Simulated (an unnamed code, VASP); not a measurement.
# Ti9Al44O84 (glassy 29TiO2-71Al2O3 (mol %)): VASP beside the unnamed code

Wanted: the spread between two codes on one cell, functional and k mesh. Of the first pair: The structure shown is the start of the unnamed-code relaxation below; VASP solves that cell, so the two are compared at the walk's first step.

Calculated with the unnamed code; plane waves, with VASP 6.6.1 beside it; LDA.

## (1) Starting point

The cell holds 137 atoms: 9 Ti, 44 Al and 84 O. Its edges and angles: a = 10.941 Å, b = 11.414 Å, c = 11.675 Å, α = 89.3°, β = 92.2°, γ = 91.4°. As first built, before any earlier steps moved the atoms or strained the cell (in the runner's words): 137 atoms (9 Ti, 44 Al, 84 O) placed at random at 3.12 g/cm^3, melted at 4000 K for 10 ps at fixed volume with the Morse and Coulomb pair potential with partial charges (Pedone, Malavasi, Menziani, Cormack and Segre, J. Phys. Chem. B 110, 11780 (2006)). Quenched from 4000 K to 300 K at 100 K/ps and fixed volume, held 10 ps at zero pressure.

## (2) the unnamed code: relaxation, LDA

The unnamed code runs on its PAW soft_1 files.

The two programs are compared at the cell with which this relaxation starts, whose forces are those of its first step.

File input.yaml:

```yaml
crystal:
  lattice:
    - [10.9378, -0.1402, -0.21206]
    - [-0.1402, 11.41273, 0.06666]
    - [-0.21206, 0.06666, 11.67247]
  atoms:
    - { symbol: Ti, position: [0.17165, 0.93968, 0.44939] }
    - { symbol: Ti, position: [0.78608, 0.6625, 0.02683] }
    - { symbol: Ti, position: [0.36484, 0.64233, 0.21145] }
    - { symbol: Ti, position: [0.2144, 0.96415, 0.07615] }
    - { symbol: Ti, position: [0.10231, 0.88067, 0.84313] }
    - { symbol: Ti, position: [0.93782, 0.05358, 0.62596] }
    - { symbol: Ti, position: [0.58509, 0.28696, 0.87454] }
    - { symbol: Ti, position: [0.8805, 0.59774, 0.31492] }
    - { symbol: Ti, position: [0.0086, 0.62787, 0.86483] }
    - { symbol: Al, position: [0.56233, 0.5527, 0.40935] }
    - { symbol: Al, position: [0.3184, 0.32833, 0.43644] }
    - { symbol: Al, position: [0.70734, 0.94607, 0.07948] }
    - { symbol: Al, position: [0.47526, 0.10137, 0.5045] }
    - { symbol: Al, position: [0.21602, 0.13506, 0.6272] }
    - { symbol: Al, position: [0.93482, 0.03735, 0.05392] }
    - { symbol: Al, position: [0.09698, 0.11756, 0.27369] }
    - { symbol: Al, position: [0.36538, 0.02734, 0.85698] }
    - { symbol: Al, position: [0.67475, 0.74756, 0.30745] }
    - { symbol: Al, position: [0.18017, 0.47015, 0.02907] }
    - { symbol: Al, position: [0.95609, 0.32437, 0.20966] }
    - { symbol: Al, position: [0.79987, 0.16266, 0.38383] }
    - { symbol: Al, position: [0.54195, 0.2943, 0.33263] }
    - { symbol: Al, position: [0.88914, 0.91712, 0.2996] }
    - { symbol: Al, position: [0.13061, 0.23716, 0.06818] }
    - { symbol: Al, position: [0.3683, 0.09384, 0.27818] }
    - { symbol: Al, position: [0.71613, 0.26167, 0.14055] }
    - { symbol: Al, position: [0.33387, 0.56871, 0.55133] }
    - { symbol: Al, position: [0.47629, 0.86415, 0.14131] }
    - { symbol: Al, position: [0.09197, 0.69584, 0.13376] }
    - { symbol: Al, position: [0.50328, 0.10727, 0.07403] }
[... 101 atom lines left out ...]
    - { symbol: O, position: [0.32067, 0.54506, 0.91088] }
    - { symbol: O, position: [0.81245, 0.11652, 0.7187] }
    - { symbol: O, position: [0.78034, 0.00992, 0.35788] }
    - { symbol: O, position: [0.41226, 0.21013, 0.40111] }
    - { symbol: O, position: [0.61504, 0.82766, 0.42558] }
    - { symbol: O, position: [0.60405, 0.23997, 0.02071] }
kpoints:
  mp_grid: { grid: [1, 1, 1] }
hamiltonian:
  xc: lda
  pseudopotentials: { kind: paw, paw: { folder: soft_1 }, xc_functional: pbe }
scf:
  occupations: { method: fixed }
output:
  forces: true
  eigenvalues: true
  stress: true
relax:
  f_tol: 0.05
  max_steps: 70
```

Started as:

```
> dft run input.yaml --threads 4 --pin off --max-ram 8192MiB --backend cpu --events-out ev --progress --plain --runs-dir out
```

Numbers of over 12 decimals in the logs are rounded to 6 here.

Log:

```text
Warning: output.stress: scf.convergence.dr2_threshold = 1e-7 eV (the SCF's general default) is looser than the 1.08e-8 eV advised for a printed stress (1e-10 eV for each atom of the cell: 137, of which 108 are counted). What an SCF threshold leaves in a stress goes as its square root, and in the free energy as the threshold itself, and one threshold admits the most on a small cell: [figures from the program's tests c [...]
Engine: dft, aarch64-unknown-linux-gnu
Pseudopotentials: kind: paw
Pseudopotential: Ti, paw, valence charge 12, recommended cutoff 420 eV (normal), soft_1/Ti.paw
Pseudopotential: Al, paw, valence charge 3, recommended cutoff 420 eV (normal), soft_1/Al.paw
Pseudopotential: O, paw, valence charge 6, recommended cutoff 420 eV (normal), soft_1/O.paw
Functional definition: SPW92
  exchange = slater_x
  correlation = pw_c
Crystal: 137 atoms, lattice volume = 1456.289 Å³
Basis set: ecut = 420 eV, 28469 PW (Γ)
Bands: 509, of which v1, the nominal top of the filled ones, is band 372 counted from 1 (371 counted from 0)
Symmetry: 1 space group operations
Space group: P1 (ITA 1), of the structure as read, at distance tolerance 1.1e-4 Å
k-points: 1
Non-local potential: Ti, projectors of the file, l = 0: 3, l = 1: 2, l = 2: 3, l = 3: 1
Non-local potential: Al, projectors of the file, l = 0: 2, l = 1: 2, l = 2: 1
Non-local potential: O, projectors of the file, l = 0: 2, l = 1: 2, l = 2: 1
PAW form: soft (Blöchl's): semilocal exchange-correlation on the pseudo side does not see the compensation charge
PAW frozen core: Ti, regenerated for the run's functional, and the local potential with it (the file was generated under x = pbe(κ = 0.804, μ = 0.219515), c = pbe(β = 0.066725))
PAW frozen core: Al, regenerated for the run's functional, and the local potential with it (the file was generated under x = pbe(κ = 0.804, μ = 0.219515), c = pbe(β = 0.066725))
PAW frozen core: O, regenerated for the run's functional, and the local potential with it (the file was generated under x = pbe(κ = 0.804, μ = 0.219515), c = pbe(β = 0.066725))
PAW one-centre angular grid: Ti, 590 points (default); XC on 64 Gauss nodes
PAW one-centre angular grid: Al, 110 points (default); XC on 64 Gauss nodes
PAW one-centre angular grid: O, 110 points (default); XC on 64 Gauss nodes
Initial density: superposition of atomic densities (chi_scale 0.1, normalization cell, long waves kept (reshape's long-wave potential 0.82 eV rms))
Initial wavefunctions: pseudopotential atomic-orbital guess
Functional: x = slater, c = lda
SCF iter   1: F=—  HF=-91526.184870 eV  |F-HF|=—  |Δ(HF+E_count)|=         —  Δρ=1.34e-1  dr2=6.07e2  ethr=3.10e-3  ⟨swp⟩=4.0  Hψ=1672  notcnv=0  defer=127
preconditioner: auto → Resta (q_TF=auto, 2.439 Å⁻¹)  ε∞=4.3  [insulator: Δε(μ)=0.042 eV  Ē_g=13.798 eV  n_scr=360 (ndim 8)  ℏωp=25.2 eV  f_vac=0.005  ε∞_Penn≈4.3]
SCF iter   2: F=—  HF=-91503.259423 eV  |F-HF|=—  |Δ(HF+E_count)|=    2.29e1  Δρ=9.73e-2  dr2=1.58e2  ethr=3.10e-3  ⟨swp⟩=3.0  Hψ=1316  notcnv=0  defer=130
SCF iter   3: F=—  HF=-91465.204526 eV  |F-HF|=—  |Δ(HF+E_count)|=    3.81e1  Δρ=4.24e-2  dr2=3.27e1  ethr=3.10e-3  ⟨swp⟩=2.0  Hψ=962  notcnv=0  defer=130
SCF iter   4: F=—  HF=-91457.916885 eV  |F-HF|=—  |Δ(HF+E_count)|=    7.29e0  Δρ=2.52e-2  dr2=1.08e1  ethr=3.10e-3  ⟨swp⟩=3.0  Hψ=965  notcnv=0  defer=134
SCF iter   5: F=—  HF=-91456.342293 eV  |F-HF|=—  |Δ(HF+E_count)|=    1.57e0  Δρ=1.39e-2  dr2=2.98e0  ethr=1.45e-3  ⟨swp⟩=3.0  Hψ=956  notcnv=0  defer=132
SCF iter   6: F=—  HF=-91455.886702 eV  |F-HF|=—  |Δ(HF+E_count)|=   4.56e-1  Δρ=5.20e-3  dr2=4.59e-1  ethr=4.01e-4  ⟨swp⟩=3.0  Hψ=654  notcnv=0  defer=134
SCF iter   7: F=—  HF=-91455.825651 eV  |F-HF|=—  |Δ(HF+E_count)|=   6.11e-2  Δρ=2.11e-3  dr2=7.67e-2  ethr=6.17e-5  ⟨swp⟩=2.0  Hψ=846  notcnv=0  defer=135
SCF iter   8: F=—  HF=-91455.818120 eV  |F-HF|=—  |Δ(HF+E_count)|=   7.53e-3  Δρ=9.84e-4  dr2=1.68e-2  ethr=1.03e-5  ⟨swp⟩=3.0  Hψ=640  notcnv=0  defer=135
[...]
- { symbol: Al, position: [0.873109, 0.411883, 0.931022] }
    - { symbol: Al, position: [0.790632, 0.780234, 0.765418] }
    - { symbol: Al, position: [0.359785, 0.462020, 0.782912] }
    - { symbol: Al, position: [0.380804, 0.359073, 0.158823] }
    - { symbol: Al, position: [0.850319, 0.379649, 0.661532] }
    - { symbol: Al, position: [0.135482, 0.670958, 0.392647] }
    - { symbol: Al, position: [0.461471, 0.628327, 0.975750] }
    - { symbol: Al, position: [0.682058, 0.534859, 0.782786] }
    - { symbol: Al, position: [0.369293, 0.899814, 0.641262] }
    - { symbol: Al, position: [0.042163, 0.535444, 0.578718] }
    - { symbol: Al, position: [0.801027, 0.632771, 0.550101] }
    - { symbol: Al, position: [0.550647, 0.817914, 0.779975] }
    - { symbol: Al, position: [0.291560, 0.250418, 0.885730] }
    - { symbol: Al, position: [0.627601, 0.023691, 0.305315] }
    - { symbol: Al, position: [0.737849, 0.045534, 0.831809] }
    - { symbol: Al, position: [0.605520, 0.522371, 0.156208] }
    - { symbol: Al, position: [0.076738, 0.292331, 0.787163] }
    - { symbol: Al, position: [0.672181, 0.886688, 0.564564] }
    - { symbol: Al, position: [0.449018, 0.794925, 0.429923] }
    - { symbol: Al, position: [0.546256, 0.371008, 0.593587] }
    - { symbol: Al, position: [0.661655, 0.163301, 0.651330] }
    - { symbol: Al, position: [0.040596, 0.260422, 0.500853] }
    - { symbol: Al, position: [0.293364, 0.695212, 0.807743] }
    - { symbol: O, position: [0.662862, 0.688057, 0.797854] }
    - { symbol: O, position: [0.446117, 0.733368, 0.858797] }
    - { symbol: O, position: [0.698342, 0.903984, 0.783385] }
    - { symbol: O, position: [0.902035, 0.173454, 0.502823] }
    - { symbol: O, position: [0.379877, 0.418342, 0.548573] }
    - { symbol: O, position: [0.575969, 0.407503, 0.442608] }
    - { symbol: O, position: [0.757995, 0.602686, 0.183695] }
    - { symbol: O, position: [0.033903, 0.656391, 0.271209] }
    - { symbol: O, position: [0.784215, 0.524092, 0.659609] }
    - { symbol: O, position: [0.481186, 0.012238, 0.366080] }
    - { symbol: O, position: [0.382333, 0.993586, 0.154295] }
    - { symbol: O, position: [0.989676, 0.157833, 0.129208] }
    - { symbol: O, position: [0.712573, 0.310103, 0.623226] }
    - { symbol: O, position: [0.260544, 0.932333, 0.929309] }
    - { symbol: O, position: [0.438450, 0.211919, 0.188643] }
    - { symbol: O, position: [0.832706, 0.566091, 0.894677] }
    - { symbol: O, position: [0.038910, 0.479712, 0.944259] }
    - { symbol: O, position: [0.640876, 0.180608, 0.382781] }
    - { symbol: O, position: [0.940152, 0.609817, 0.482485] }
    - { symbol: O, position: [0.454762, 0.637780, 0.478986] }
    - { symbol: O, position: [0.549168, 0.959836, 0.024532] }
    - { symbol: O, position: [0.222402, 0.366290, 0.784744] }
    - { symbol: O, position: [0.453090, 0.948416, 0.773919] }
    - { symbol: O, position: [0.208709, 0.594606, 0.112128] }
[...]
- { symbol: O, position: [0.715917, 0.611553, 0.419964] }
    - { symbol: O, position: [0.065596, 0.201263, 0.665711] }
    - { symbol: O, position: [0.336373, 0.552101, 0.905396] }
    - { symbol: O, position: [0.814425, 0.112993, 0.717761] }
    - { symbol: O, position: [0.779753, 0.011793, 0.355947] }
    - { symbol: O, position: [0.415174, 0.210184, 0.402245] }
    - { symbol: O, position: [0.612420, 0.825882, 0.428628] }
    - { symbol: O, position: [0.602077, 0.240771, 0.019803] }
```

Run time: 4.1 min. Hardware: 4 threads of Arm Neoverse V2, shared host; peak memory 2.1 GiB.

## (3) VASP: single point, LDA, start cell, pair 1

The same cell, functional (in two slightly different forms) and mesh now go to VASP, with its own data sets.

Lines of VASP's logs that name or quote its potential files are left out.

File INCAR:

```
SYSTEM = Ti9Al44O84
PREC = Accurate
ENCUT = 520
EDIFF = 1E-06
NELM = 120
ISMEAR = 0
SIGMA = 0.01
LREAL = Auto
ALGO = Normal
GGA = PW92
NBANDS = 480
LASPH = .TRUE.
LORBIT = 11
LWAVE = .FALSE.
LCHARG = .FALSE.
ISIF = 2
GGA_COMPAT = .FALSE.
EFERMI = MIDGAP
NCORE = 4
```

File POSCAR:

```
Ti9Al44O84
1.0
   10.9378000000     -0.1402000000     -0.2120600000
   -0.1402000000     11.4127300000      0.0666600000
   -0.2120600000      0.0666600000     11.6724700000
Ti Al O
9 44 84
Direct
    0.1716469630      0.9396795283      0.4493873548
    0.7860786629      0.6624988028      0.0268266846
    0.3648444015      0.6423314918      0.2114506258
    0.2143962071      0.9641498558      0.0761530876
    0.1023115840      0.8806693180      0.8431283848
    0.9378167975      0.0535766119      0.6259602306
    0.5850890708      0.2869631222      0.8745402667
    0.8804956009      0.5977406843      0.3149181367
    0.0085961683      0.6278739448      0.8648271382
    0.5623338676      0.5527031703      0.4093482636
    0.3183988917      0.3283304198      0.4364400305
    0.7073354767      0.9460725235      0.0794803813
    0.4752597074      0.1013694042      0.5044970164
    0.2160159900      0.1350576160      0.6272027609
    0.9348196346      0.0373501858      0.0539173019
    0.0969774625      0.1175575099      0.2736891726
    0.3653809466      0.0273379109      0.8569788861
    0.6747522356      0.7475604790      0.3074461170
    0.1801715903      0.4701523628      0.0290741232
    0.9560914440      0.3243718393      0.2096579494
    0.7998683503      0.1626565463      0.3838328475
    0.5419461647      0.2943036220      0.3326294113
    0.8891380998      0.9171237363      0.2996036963
    0.1306119732      0.2371621121      0.0681765169
    0.3682959493      0.0938418439      0.2781797976
    0.7161302902      0.2616668111      0.1405460781
    0.3338741448      0.5687120830      0.5513306955
    0.4762858944      0.8641539567      0.1413065687
    0.0919675431      0.6958437956      0.1337606942
    0.5032764470      0.1072683520      0.0740266880
[... 101 atom lines left out ...]
    0.3206659171      0.5450613334      0.9108840396
    0.8124525744      0.1165187654      0.7187014875
    0.7803381613      0.0099228914      0.3578777286
    0.4122601581      0.2101303580      0.4011076147
    0.6150401476      0.8276599515      0.4255786137
    0.6040460396      0.2399694858      0.0207066403
```

File KPOINTS:

```
Automatic mesh
0
Gamma
1 1 1
0 0 0
```

Potentials, in the order of the species: Ti_sv, Al and O (LDA family, release 64).

Started as:

```
> mpirun -np 16 vasp_gam
```

Log:

```text
[banner, memory and clock lines left out]
running   16 mpi-ranks, on    1 nodes
[...]
|                                                                             |
|               ----> ADVICE to this user running VASP <----                  |
|                                                                             |
|     You enforced a specific xc type in the INCAR file but a different       |
|     [... a line on the potential file left out ...]
|     I HOPE YOU KNOW WHAT YOU ARE DOING!                                     |
|                                                                             |

 LDA part: xc-table for (Slater(with rela. corr.)+PW92), standard interpolation
 POSCAR, INCAR and KPOINTS ok, starting setup
[...]
entering main loop
       N       E                     dE             d eps       ncg     rms          rms(c)
DAV:   1     0.886488693987E+04    0.88649E+04   -0.42365E+05   960   0.165E+03
DAV:   2    -0.323906487010E+02   -0.88973E+04   -0.83425E+04  1104   0.446E+02
DAV:   3    -0.126090694547E+04   -0.12285E+04   -0.12054E+04  1080   0.177E+02
DAV:   4    -0.133757501315E+04   -0.76668E+02   -0.76193E+02  1288   0.451E+01
[...]
DAV:  19    -0.114935738903E+04    0.74983E-05   -0.25796E-05  1160   0.113E-02    0.119E-02
DAV:  20    -0.114935738602E+04    0.30106E-05   -0.96246E-06  1080   0.948E-03    0.580E-03
DAV:  21    -0.114935738576E+04    0.26261E-06   -0.38634E-06   984   0.500E-03
   1 F= -.11493574E+04 E0= -.11493574E+04  d E =0.000000E+00
```

From OUTCAR (step 3):

```text
  FREE ENERGIE OF THE ION-ELECTRON SYSTEM (eV)
  ---------------------------------------------------
  free  energy   TOTEN  =     -1149.3573857616 eV

  energy  without entropy=    -1149.3573857616  energy(sigma->0) =    -1149.35738576
```

The run ends at a pressure of -5.19 GPa, with forces up to 0.32 eV/Å.

## (4) Comparison

Known differences besides the potentials themselves: fixed occupations in the unnamed code, narrow Gaussian smearing in VASP; the cutoff is 420 eV in the unnamed code and 520 eV in VASP (PREC = Accurate, projectors in real space); VASP's log shows a relativistic correction to its local exchange, the unnamed code's none. Total energies have different zeros and are not compared.

Forces on 8 of the 137 atoms, those with the largest forces and the largest differences (eV/Å; atoms numbered as in POSCAR):

```
atom         unnamed x, y, z            VASP x, y, z
 Ti6  -0.254, -0.196, -0.055  -0.094, -0.054, -0.009
 Ti8   0.215, -0.235, -0.144   0.120, -0.059, -0.086
 O74     0.093, 0.084, 0.334     0.070, 0.078, 0.296
 O83   -0.004, 0.174, -0.288   -0.032, 0.074, -0.217
 O94    0.392, 0.126, -0.131    0.298, 0.063, -0.105
 O99     0.179, 0.329, 0.235     0.047, 0.190, 0.158
O120   -0.072, 0.396, -0.004   -0.028, 0.218, -0.041
O126    0.146, -0.370, 0.161    0.077, -0.169, 0.137
```

The forces differ by 37 meV/Å r.m.s., which is 45.5 % of the r.m.s. force of 0.081 eV/Å (both taken over all components).

## (5) the unnamed code: relaxation, LDA

This run makes the geometry at which the two programs are then compared.

The structure compared here is the end of the unnamed-code relaxation.

This is the run of step 2 again, met here at its other cell.

[end of part 1 of 2]

[Lines on the potential files, build, host, timing and source positions are cut from VASP's logs without a mark.]

[Logs are printed without paths, hosts, clocks, repeated set-up lines and the standing remarks that a program may print on its own settings, such as how far it seeks lower states.]

[Hosts, paths, dates, database ids (printed as entryN), source tags and the programs' standing remarks are cut or masked in the printed files.]

[VASP runs that did not converge can be left out without a line of their own.]
